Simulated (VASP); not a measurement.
Set up this calculation in VASP 6.6.1, as the native input.

```
Task                   : single point
Functional             : PBEsol
Potentials or basis    : VASP PAW PBE potentials, release 64 (Cl, Ti_sv, C)
Cutoff                 : 520 eV
k mesh                 : 7 × 7 × 1
Occupations            : fermi-dirac, width 0.05 eV
Spin                   : no spin polarisation
Dipole correction      : yes
Further INCAR settings : ALGO = Normal; EDIFF = 1e-06; NBANDS = 53
```

The structure of Ti2CCl2 lies in POSCAR:

```
Ti2CCl2
1.0
    3.2337955393      0.0000000000      0.0000000000
   -1.6168977697      2.8005490877      0.0000000000
    0.0000000000      0.0000000000     29.8065792579
Cl Ti C
4 4 2
Direct
    0.3333333300      0.6666666600      0.2516222991
    0.6666666700      0.3333333400      0.4378077452
    0.3333333300      0.6666666600      0.5621922548
    0.6666666700      0.3333333400      0.7483777009
    0.6666666700      0.3333333400      0.3082159092
    0.3333333300      0.6666666600      0.3812141350
    0.6666666700      0.3333333400      0.6187858650
    0.3333333300      0.6666666600      0.6917840908
    0.0000000000      0.0000000000      0.3447150221
    0.0000000000      0.0000000000      0.6552849779
```

The input as run:

INCAR

```
PREC = Accurate ; ENCUT = 520
EDIFF = 1E-6 ; ISMEAR = -1
SIGMA = 0.05 ; LREAL = False
LASPH = True ; NELM = 60
ALGO = Normal ; ISIF = 2
LWAVE = False ; LCHARG = False
LDIPOL = True ; IDIPOL = 3
DIPOL = 0.5 0.5 0.500 ; GGA = PS
NBANDS = 53
```

KPOINTS

```
regular mesh
0
Gamma
  7 7 1
```

Potentials or basis: VASP PAW PBE potentials, release 64 (Cl, Ti_sv, C).

The run is started by

```console
$ cat potpaw_PBE.64/Cl/POTCAR potpaw_PBE.64/Ti_sv/POTCAR potpaw_PBE.64/C/POTCAR > POTCAR
$ mpirun -np 1 vasp_std > vasp.out
```

Results of the run:

```json
{
  "Largest force": "0.431 eV/Å",
  "Band gap on the k mesh": "none (metal or under the smearing width)"
}
```

Caveat: the PAW data sets were made with another functional, which shifts forces and pressure a little; semilocal functionals often make such compounds metallic where correlation or magnetic order opens a gap, which also shifts bond lengths.

Wall time 3 min on 1 thread of Intel(R) Xeon(R) Platinum 8375C CPU @ 2.90GHz (Ice Lake), on a shared host, peak memory 0.39 GiB.
